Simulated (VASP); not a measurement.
# Dynamics of ZrC at finite temperature, part 2 of 3

How do the atoms of ZrC move at these temperatures? The start is a cell from a database of measured crystal structures.

VASP 6.6.1; PBE with D3(BJ); plane waves and PAW (Zr_sv, C).

So far. Step 2 (Relax the host): The run ended after 3 ionic steps, 0.023 eV below its first step, once forces and stress met EDIFFG = -0.02.

The database entry behind the starting cell differs from later determinations by our own check (an axis about 0.7 % long against later determinations), so it need not match the best structure at ambient conditions.

## Step 3: Molecular dynamics

System of this step: ZrC. Symmetry: Fm-3m, No. 225, cubic system. Conventional cell: a = 4.675 Å, b = 4.675 Å, c = 4.675 Å, α = 90.00°, β = 90.00°, γ = 90.00°. Zr has 6 C at 2.34 Å nearest. C has 6 Zr at 2.34 Å nearest. Farther neighbours are not listed.

Few k-points, a looser threshold and, at fixed cell, a modest cutoff make many steps affordable, at some cost in the accuracy of forces and more in that of pressure. The electronic smearing is set to the highest ionic temperature of the stage, and to no less than 300 K.

INCAR reads:

```
SYSTEM = ZrC
PREC = Normal
ENCUT = 340
EDIFF = 1E-04
NELM = 120
ISMEAR = -1
SIGMA = 0.0603
LREAL = Auto
ALGO = VeryFast
GGA = PE
IVDW = 12
NBANDS = 120
LASPH = .TRUE.
LWAVE = .FALSE.
LCHARG = .FALSE.
NCORE = 4
IBRION = 0
NSW = 150
POTIM = 1
TEBEG = 700
TEEND = 700
ISYM = 0
ISIF = 2
NELMIN = 4
MAXMIX = 40
NBLOCK = 1
RANDOM_SEED = 817879 0 0
NWRITE = 1
MDALGO = 4
NHC_NCHAINS = 3
NHC_PERIOD = 40
```

POSCAR reads:

```
ZrC
1.0
    0.0000000000      4.6746596834      4.6746596834
    4.6746596834      0.0000000000      4.6746596834
    7.0119895251      7.0119895251      0.0000000000
Zr C
12 12
Direct
    0.2500000000      0.2500000000      0.1666666667
    0.2500000000      0.2500000000      0.5000000000
    0.2500000000      0.2500000000      0.8333333333
    0.2500000000      0.7500000000      0.1666666667
    0.2500000000      0.7500000000      0.5000000000
    0.2500000000      0.7500000000      0.8333333333
    0.7500000000      0.2500000000      0.1666666667
    0.7500000000      0.2500000000      0.5000000000
    0.7500000000      0.2500000000      0.8333333333
    0.7500000000      0.7500000000      0.1666666667
    0.7500000000      0.7500000000      0.5000000000
    0.7500000000      0.7500000000      0.8333333333
    0.0000000000      0.0000000000      0.0000000000
    0.0000000000      0.0000000000      0.3333333333
    0.0000000000      0.0000000000      0.6666666667
    0.0000000000      0.5000000000      0.0000000000
    0.0000000000      0.5000000000      0.3333333333
    0.0000000000      0.5000000000      0.6666666667
    0.5000000000      0.0000000000      0.0000000000
    0.5000000000      0.0000000000      0.3333333333
    0.5000000000      0.0000000000      0.6666666667
    0.5000000000      0.5000000000      0.0000000000
    0.5000000000      0.5000000000      0.3333333333
    0.5000000000      0.5000000000      0.6666666667
```

KPOINTS reads:

```
Automatic mesh
0
Gamma
2 2 2
0 0 0
```

Potentials, in the order of the species: Zr_sv and C (PBE family, release 64).

Run with:

```
$ mpirun -np 4 vasp_std
```

The log of the run:

```text
[banner, memory and clock lines left out]
running    4 mpi-ranks, on    1 nodes
 distrk:  each k-point on    4 cores,    1 groups
 distr:  one band on    4 cores,    1 groups

 POSCAR found type information on POSCAR ZrC
 POSCAR found :  2 types and      24 ions
 LDA part: xc-table for (Slater+PW92), standard interpolation
 POSCAR, INCAR and KPOINTS ok, starting setup
 FFT: planning ... GRIDC
 FFT: planning ... GRID_SOFT
 FFT: planning ... GRID
 WAVECAR not read
 prediction of wavefunctions initialized - no I/O
 entering main loop
       N       E                     dE             d eps       ncg     rms          rms(c)
RMM:   1     0.175360745876E+04    0.17536E+04   -0.69533E+04   960   0.101E+03
RMM:   2     0.160372282935E+03   -0.15932E+04   -0.20295E+04   960   0.309E+02
RMM:   3    -0.471180530366E+02   -0.20749E+03   -0.42150E+03   960   0.155E+02
RMM:   4    -0.160427780149E+03   -0.11331E+03   -0.11022E+03   960   0.841E+01
RMM:   5    -0.212543350480E+03   -0.52116E+02   -0.46600E+02   960   0.512E+01
RMM:   6    -0.238938953911E+03   -0.26396E+02   -0.23605E+02   960   0.375E+01
RMM:   7    -0.252573183612E+03   -0.13634E+02   -0.13215E+02   960   0.275E+01
RMM:   8    -0.260290370923E+03   -0.77172E+01   -0.77061E+01   960   0.223E+01
RMM:   9    -0.271035991954E+03   -0.10746E+02   -0.10879E+02  3375   0.170E+01
RMM:  10    -0.272801317467E+03   -0.17653E+01   -0.16669E+01  3362   0.558E+00
RMM:  11    -0.273152325488E+03   -0.35101E+00   -0.32846E+00  3364   0.315E+00
RMM:  12    -0.273257387493E+03   -0.10506E+00   -0.10213E+00  3354   0.157E+00    0.727E+01
RMM:  13    -0.233648479550E+03    0.39609E+02   -0.23356E+02  3280   0.262E+01    0.315E+01
RMM:  14    -0.232811173806E+03    0.83731E+00   -0.13540E+01  3030   0.648E+00    0.164E+01
RMM:  15    -0.232976057858E+03   -0.16488E+00   -0.27407E+00  2860   0.324E+00    0.187E+00
RMM:  16    -0.233063746133E+03   -0.87688E-01   -0.15277E+00  2973   0.205E+00    0.160E+00
RMM:  17    -0.233062210864E+03    0.15353E-02   -0.42547E-01  2801   0.123E+00    0.555E-01
RMM:  18    -0.233076672599E+03   -0.14462E-01   -0.18690E-01  3108   0.740E-01    0.396E-01
RMM:  19    -0.233079187603E+03   -0.25150E-02   -0.38014E-02  3282   0.420E-01    0.258E-01
RMM:  20    -0.233080973289E+03   -0.17857E-02   -0.17449E-02  3128   0.251E-01    0.120E-01
RMM:  21    -0.233081663569E+03   -0.69028E-03   -0.65427E-03  2891   0.150E-01    0.167E-01
RMM:  22    -0.233081989433E+03   -0.32586E-03   -0.32019E-03  2917   0.138E-01    0.357E-01
RMM:  23    -0.233082395704E+03   -0.40627E-03   -0.20825E-03  2581   0.856E-02    0.426E-01
RMM:  24    -0.233082013911E+03    0.38179E-03   -0.97313E-04  2488   0.978E-02    0.211E-01
RMM:  25    -0.233082061398E+03   -0.47488E-04   -0.49469E-04  1734   0.598E-02
      1 T=   700. E= -.24076011E+03 F= -.24284123E+03 E0= -.24279067E+03  EK= 0.20811E+01 SP= -.94E-05 SK= 0.94E-05
 bond charge predicted
       N       E                     dE             d eps       ncg     rms          rms(c)
RMM:   1    -0.233051579097E+03    0.30435E-01   -0.45885E+00  1920   0.630E+00    0.533E-01
RMM:   2    -0.233065035060E+03   -0.13456E-01   -0.16204E-01  2219   0.126E+00    0.512E-01
RMM:   3    -0.233067872928E+03   -0.28379E-02   -0.41227E-02  3120   0.471E-01    0.475E-01
RMM:   4    -0.233068368920E+03   -0.49599E-03   -0.10303E-02  2930   0.255E-01    0.288E-01
RMM:   5    -0.233069147307E+03   -0.77839E-03   -0.60770E-03  3089   0.222E-01    0.122E-01
RMM:   6    -0.233069425140E+03   -0.27783E-03   -0.35267E-03  2815   0.124E-01    0.980E-02
RMM:   7    -0.233069539921E+03   -0.11478E-03   -0.13532E-03  2589   0.939E-02    0.180E-01
RMM:   8    -0.233069668047E+03   -0.12813E-03   -0.96983E-04  2277   0.826E-02    0.285E-01
RMM:   9    -0.233069710902E+03   -0.42855E-04   -0.78824E-04  1862   0.609E-02
      2 T=   696. E= -.24076052E+03 F= -.24282888E+03 E0= -.24277838E+03  EK= 0.20684E+01 SP= -.87E-04 SK= 0.85E-04
[... from here on, the cycles between the ionic steps are left out ...]
      3 T=   683. E= -.24076095E+03 F= -.24279206E+03 E0= -.24274165E+03  EK= 0.20311E+01 SP= -.26E-03 SK= 0.24E-03
[...]
WARNING in EDDRMM: call to ZHEGV failed, returncode =   8  4     83
[...]
WARNING in EDDRMM: call to ZHEGV failed, returncode =   8  4     18
[...]
WARNING in EDDRMM: call to ZHEGV failed, returncode =   6  3     94
WARNING in EDDRMM: call to ZHEGV failed, returncode =   8  4     28
      5 T=   637. E= -.24075981E+03 F= -.24265296E+03 E0= -.24260283E+03  EK= 0.18935E+01 SP= -.11E-02 SK= 0.78E-03
[...]
WARNING in EDDRMM: call to ZHEGV failed, returncode =   6  3     65
      7 T=   567. E= -.24075945E+03 F= -.24244355E+03 E0= -.24239391E+03  EK= 0.16855E+01 SP= -.32E-02 SK= 0.18E-02
[...]
WARNING in EDDRMM: call to ZHEGV failed, returncode =   8  4     32
[...]
WARNING in EDDRMM: call to ZHEGV failed, returncode =   6  3     63
      9 T=   484. E= -.24075884E+03 F= -.24219331E+03 E0= -.24214401E+03  EK= 0.14383E+01 SP= -.77E-02 SK= 0.38E-02
     11 T=   399. E= -.24075716E+03 F= -.24193557E+03 E0= -.24188629E+03  EK= 0.11864E+01 SP= -.16E-01 SK= 0.77E-02
     13 T=   322. E= -.24075689E+03 F= -.24170324E+03 E0= -.24165377E+03  EK= 0.96001E+00 SP= -.29E-01 SK= 0.15E-01
     15 T=   264. E= -.24075626E+03 F= -.24152273E+03 E0= -.24147343E+03  EK= 0.78716E+00 SP= -.47E-01 SK= 0.27E-01
[...]
WARNING in EDDRMM: call to ZHEGV failed, returncode =   6  3     82
     17 T=   229. E= -.24075590E+03 F= -.24140975E+03 E0= -.24136101E+03  EK= 0.68283E+00 SP= -.73E-01 SK= 0.44E-01
[...]
WARNING in EDDRMM: call to ZHEGV failed, returncode =   6  3     91
     19 T=   218. E= -.24075584E+03 F= -.24136816E+03 E0= -.24131998E+03  EK= 0.65117E+00 SP= -.11E+00 SK= 0.68E-01
     21 T=   230. E= -.24075537E+03 F= -.24139029E+03 E0= -.24134240E+03  EK= 0.68617E+00 SP= -.15E+00 SK= 0.97E-01
[...]
WARNING in EDDRMM: call to ZHEGV failed, returncode =   6  3     74
     23 T=   258. E= -.24075486E+03 F= -.24145928E+03 E0= -.24141128E+03  EK= 0.77180E+00 SP= -.20E+00 SK= 0.13E+00
     25 T=   296. E= -.24075423E+03 F= -.24155268E+03 E0= -.24150430E+03  EK= 0.88694E+00 SP= -.25E+00 SK= 0.16E+00
     27 T=   337. E= -.24075346E+03 F= -.24164618E+03 E0= -.24159740E+03  EK= 0.10080E+01 SP= -.31E+00 SK= 0.20E+00
     29 T=   371. E= -.24075279E+03 F= -.24171788E+03 E0= -.24166898E+03  EK= 0.11127E+01 SP= -.38E+00 SK= 0.23E+00
     31 T=   395. E= -.24075217E+03 F= -.24175088E+03 E0= -.24170235E+03  EK= 0.11830E+01 SP= -.44E+00 SK= 0.26E+00
[...]
85 T=   491. E= -.24076080E+03 F= -.24126032E+03 E0= -.24121805E+03  EK= 0.14685E+01 SP= -.15E+01 SK= 0.51E+00
     87 T=   497. E= -.24076075E+03 F= -.24124632E+03 E0= -.24120541E+03  EK= 0.14843E+01 SP= -.15E+01 SK= 0.51E+00
[...]
WARNING in EDDRMM: call to ZHEGV failed, returncode =   6  3     61
     89 T=   516. E= -.24076051E+03 F= -.24127310E+03 E0= -.24123326E+03  EK= 0.15431E+01 SP= -.15E+01 SK= 0.51E+00
[...]
WARNING in EDDRMM: call to ZHEGV failed, returncode =   6  3     96
[...]
WARNING in EDDRMM: call to ZHEGV failed, returncode =   6  3     98
     91 T=   548. E= -.24076035E+03 F= -.24133401E+03 E0= -.24129489E+03  EK= 0.16388E+01 SP= -.16E+01 SK= 0.51E+00
     93 T=   589. E= -.24076024E+03 F= -.24141793E+03 E0= -.24137905E+03  EK= 0.17605E+01 SP= -.16E+01 SK= 0.51E+00
[...]
WARNING in EDDRMM: call to ZHEGV failed, returncode =   8  4     94
     95 T=   633. E= -.24076034E+03 F= -.24151027E+03 E0= -.24147102E+03  EK= 0.18936E+01 SP= -.16E+01 SK= 0.50E+00
     97 T=   676. E= -.24076044E+03 F= -.24159367E+03 E0= -.24155340E+03  EK= 0.20203E+01 SP= -.17E+01 SK= 0.49E+00
     99 T=   710. E= -.24076092E+03 F= -.24165026E+03 E0= -.24160837E+03  EK= 0.21214E+01 SP= -.17E+01 SK= 0.48E+00
    101 T=   729. E= -.24076174E+03 F= -.24166409E+03 E0= -.24162027E+03  EK= 0.21795E+01 SP= -.17E+01 SK= 0.46E+00
    103 T=   731. E= -.24076264E+03 F= -.24162423E+03 E0= -.24157862E+03  EK= 0.21828E+01 SP= -.18E+01 SK= 0.45E+00
    105 T=   712. E= -.24076357E+03 F= -.24152695E+03 E0= -.24148006E+03  EK= 0.21264E+01 SP= -.18E+01 SK= 0.44E+00
    107 T=   675. E= -.24076456E+03 F= -.24137787E+03 E0= -.24133017E+03  EK= 0.20151E+01 SP= -.18E+01 SK= 0.43E+00
[...]
WARNING in EDDRMM: call to ZHEGV failed, returncode =   6  3     68
    109 T=   624. E= -.24076532E+03 F= -.24119179E+03 E0= -.24114318E+03  EK= 0.18640E+01 SP= -.19E+01 SK= 0.42E+00
[...]
WARNING in EDDRMM: call to ZHEGV failed, returncode =   6  3     87
    111 T=   568. E= -.24076581E+03 F= -.24099135E+03 E0= -.24094141E+03  EK= 0.16960E+01 SP= -.19E+01 SK= 0.41E+00
    113 T=   514. E= -.24076627E+03 F= -.24080235E+03 E0= -.24075225E+03  EK= 0.15371E+01 SP= -.19E+01 SK= 0.41E+00
[...]
WARNING in EDDRMM: call to ZHEGV failed, returncode =   6  3     70
    115 T=   472. E= -.24076679E+03 F= -.24064692E+03 E0= -.24059905E+03  EK= 0.14101E+01 SP= -.19E+01 SK= 0.41E+00
    117 T=   445. E= -.24076693E+03 F= -.24053971E+03 E0= -.24049505E+03  EK= 0.13313E+01 SP= -.20E+01 SK= 0.41E+00
    119 T=   438. E= -.24076691E+03 F= -.24048845E+03 E0= -.24044674E+03  EK= 0.13090E+01 SP= -.20E+01 SK= 0.42E+00
    121 T=   450. E= -.24076677E+03 F= -.24049333E+03 E0= -.24045400E+03  EK= 0.13448E+01 SP= -.20E+01 SK= 0.43E+00
    123 T=   479. E= -.24076649E+03 F= -.24054645E+03 E0= -.24050880E+03  EK= 0.14319E+01 SP= -.21E+01 SK= 0.43E+00
    125 T=   520. E= -.24076625E+03 F= -.24063222E+03 E0= -.24059534E+03  EK= 0.15553E+01 SP= -.21E+01 SK= 0.44E+00
    127 T=   566. E= -.24076600E+03 F= -.24072954E+03 E0= -.24069231E+03  EK= 0.16941E+01 SP= -.22E+01 SK= 0.44E+00
    129 T=   610. E= -.24076590E+03 F= -.24081568E+03 E0= -.24077687E+03  EK= 0.18249E+01 SP= -.22E+01 SK= 0.43E+00
    131 T=   644. E= -.24076627E+03 F= -.24086977E+03 E0= -.24082824E+03  EK= 0.19255E+01 SP= -.22E+01 SK= 0.43E+00
    133 T=   662. E= -.24076677E+03 F= -.24087690E+03 E0= -.24083224E+03  EK= 0.19796E+01 SP= -.23E+01 SK= 0.42E+00
    135 T=   662. E= -.24076739E+03 F= -.24083027E+03 E0= -.24078322E+03  EK= 0.19789E+01 SP= -.23E+01 SK= 0.41E+00
[...]
WARNING in EDDRMM: call to ZHEGV failed, returncode =   6  3     96
    137 T=   644. E= -.24076830E+03 F= -.24073238E+03 E0= -.24068445E+03  EK= 0.19246E+01 SP= -.24E+01 SK= 0.40E+00
    139 T=   611. E= -.24076910E+03 F= -.24059407E+03 E0= -.24054619E+03  EK= 0.18271E+01 SP= -.24E+01 SK= 0.39E+00
    141 T=   570. E= -.24076968E+03 F= -.24043327E+03 E0= -.24038563E+03  EK= 0.17043E+01 SP= -.24E+01 SK= 0.39E+00
[...]
WARNING in EDDRMM: call to ZHEGV failed, returncode =   8  4     52
    143 T=   529. E= -.24077032E+03 F= -.24027450E+03 E0= -.24022714E+03  EK= 0.15806E+01 SP= -.25E+01 SK= 0.39E+00
[...]
WARNING in EDDRMM: call to ZHEGV failed, returncode =   8  4     96
    145 T=   496. E= -.24077081E+03 F= -.24014492E+03 E0= -.24009807E+03  EK= 0.14843E+01 SP= -.25E+01 SK= 0.39E+00
[...]
WARNING in EDDRMM: call to ZHEGV failed, returncode =   6  3     61
    147 T=   482. E= -.24077116E+03 F= -.24006932E+03 E0= -.24002338E+03  EK= 0.14412E+01 SP= -.25E+01 SK= 0.39E+00
    149 T=   492. E= -.24077129E+03 F= -.24006504E+03 E0= -.24002046E+03  EK= 0.14703E+01 SP= -.26E+01 SK= 0.39E+00
Information: wavefunction orthogonal band   97  0.8940
Information: wavefunction orthogonal band  118  0.8892
Information: wavefunction orthogonal band  119  0.8869
Information: wavefunction orthogonal band  118  0.8748
Information: wavefunction orthogonal band  100  0.8623
Information: wavefunction orthogonal band  101  0.8330
Information: wavefunction orthogonal band  113  0.8773
Information: wavefunction orthogonal band  115  0.8993
Information: wavefunction orthogonal band  116  0.8526
Information: wavefunction orthogonal band   98  0.8844
Information: wavefunction orthogonal band  111  0.8817
Information: wavefunction orthogonal band  114  0.8896
Information: wavefunction orthogonal band  105  0.8703
Information: wavefunction orthogonal band  108  0.8634
Information: wavefunction orthogonal band  117  0.8779
Information: wavefunction orthogonal band  102  0.8765
Information: wavefunction orthogonal band  115  0.8645
Information: wavefunction orthogonal band  120  0.8927
 bond charge predicted
 prediction of wavefunctions
       N       E                     dE             d eps       ncg     rms          rms(c)
RMM:   1    -0.230328975659E+03   -0.24857E-01   -0.15526E-01  2605   0.695E-01    0.288E-02
RMM:   2    -0.230330373939E+03   -0.13983E-02   -0.13234E-02  2982   0.247E-01    0.263E-02
RMM:   3    -0.230330775729E+03   -0.40179E-03   -0.38603E-03  2945   0.105E-01    0.192E-02
RMM:   4    -0.230330969631E+03   -0.19390E-03   -0.17899E-03  2490   0.677E-02    0.156E-02
RMM:   5    -0.230331064429E+03   -0.94798E-04   -0.92633E-04  1878   0.498E-02
    150 T=   506. E= -.24077148E+03 F= -.24009188E+03 E0= -.24004811E+03  EK= 0.15145E+01 SP= -.26E+01 SK= 0.40E+00
Information: wavefunction orthogonal band  103  0.8979
Information: wavefunction orthogonal band  106  0.8978
Information: wavefunction orthogonal band  108  0.8875
Information: wavefunction orthogonal band  110  0.8973
Information: wavefunction orthogonal band  117  0.8787
Information: wavefunction orthogonal band  118  0.8941
Information: wavefunction orthogonal band  101  0.8722
Information: wavefunction orthogonal band  119  0.8887
Information: wavefunction orthogonal band  120  0.8825
Information: wavefunction orthogonal band  107  0.8764
Information: wavefunction orthogonal band  108  0.8848
Information: wavefunction orthogonal band  112  0.8948
Information: wavefunction orthogonal band  119  0.8903
Information: wavefunction orthogonal band  108  0.8927
Information: wavefunction orthogonal band  112  0.8933
Information: wavefunction orthogonal band  117  0.8908
Information: wavefunction orthogonal band  119  0.8655
Information: wavefunction orthogonal band  120  0.8910
Information: wavefunction orthogonal band  110  0.8986
Information: wavefunction orthogonal band  100  0.8497
Information: wavefunction orthogonal band  104  0.8308
Information: wavefunction orthogonal band  105  0.8558
Information: wavefunction orthogonal band  106  0.8857
Information: wavefunction orthogonal band  107  0.8979
Information: wavefunction orthogonal band  101  0.8828
Information: wavefunction orthogonal band  104  0.8984
Information: wavefunction orthogonal band  109  0.8971
Information: wavefunction orthogonal band  112  0.8824
 bond charge predicted
 prediction of wavefunctions
 wavefunctions rotated
```

Run time: 21 min. Hardware: 4 MPI ranks of Intel Xeon 6975P-C (Granite Rapids), shared host; peak memory 0.89 GiB; 83 min of CPU time.

(Part 2 of 3 ends here.)

[Lines on the potential files, build, host, timing and source positions are cut from VASP's logs without a mark.]

[Logs are printed without paths, hosts, clocks, repeated set-up lines and the standing remarks that a program may print on its own settings, such as how far it seeks lower states.]

[Hosts, paths, dates, database ids (printed as entryN), source tags and the programs' standing remarks are cut or masked in the printed files.]

[Runs that stopped without an error message from VASP are left out.]
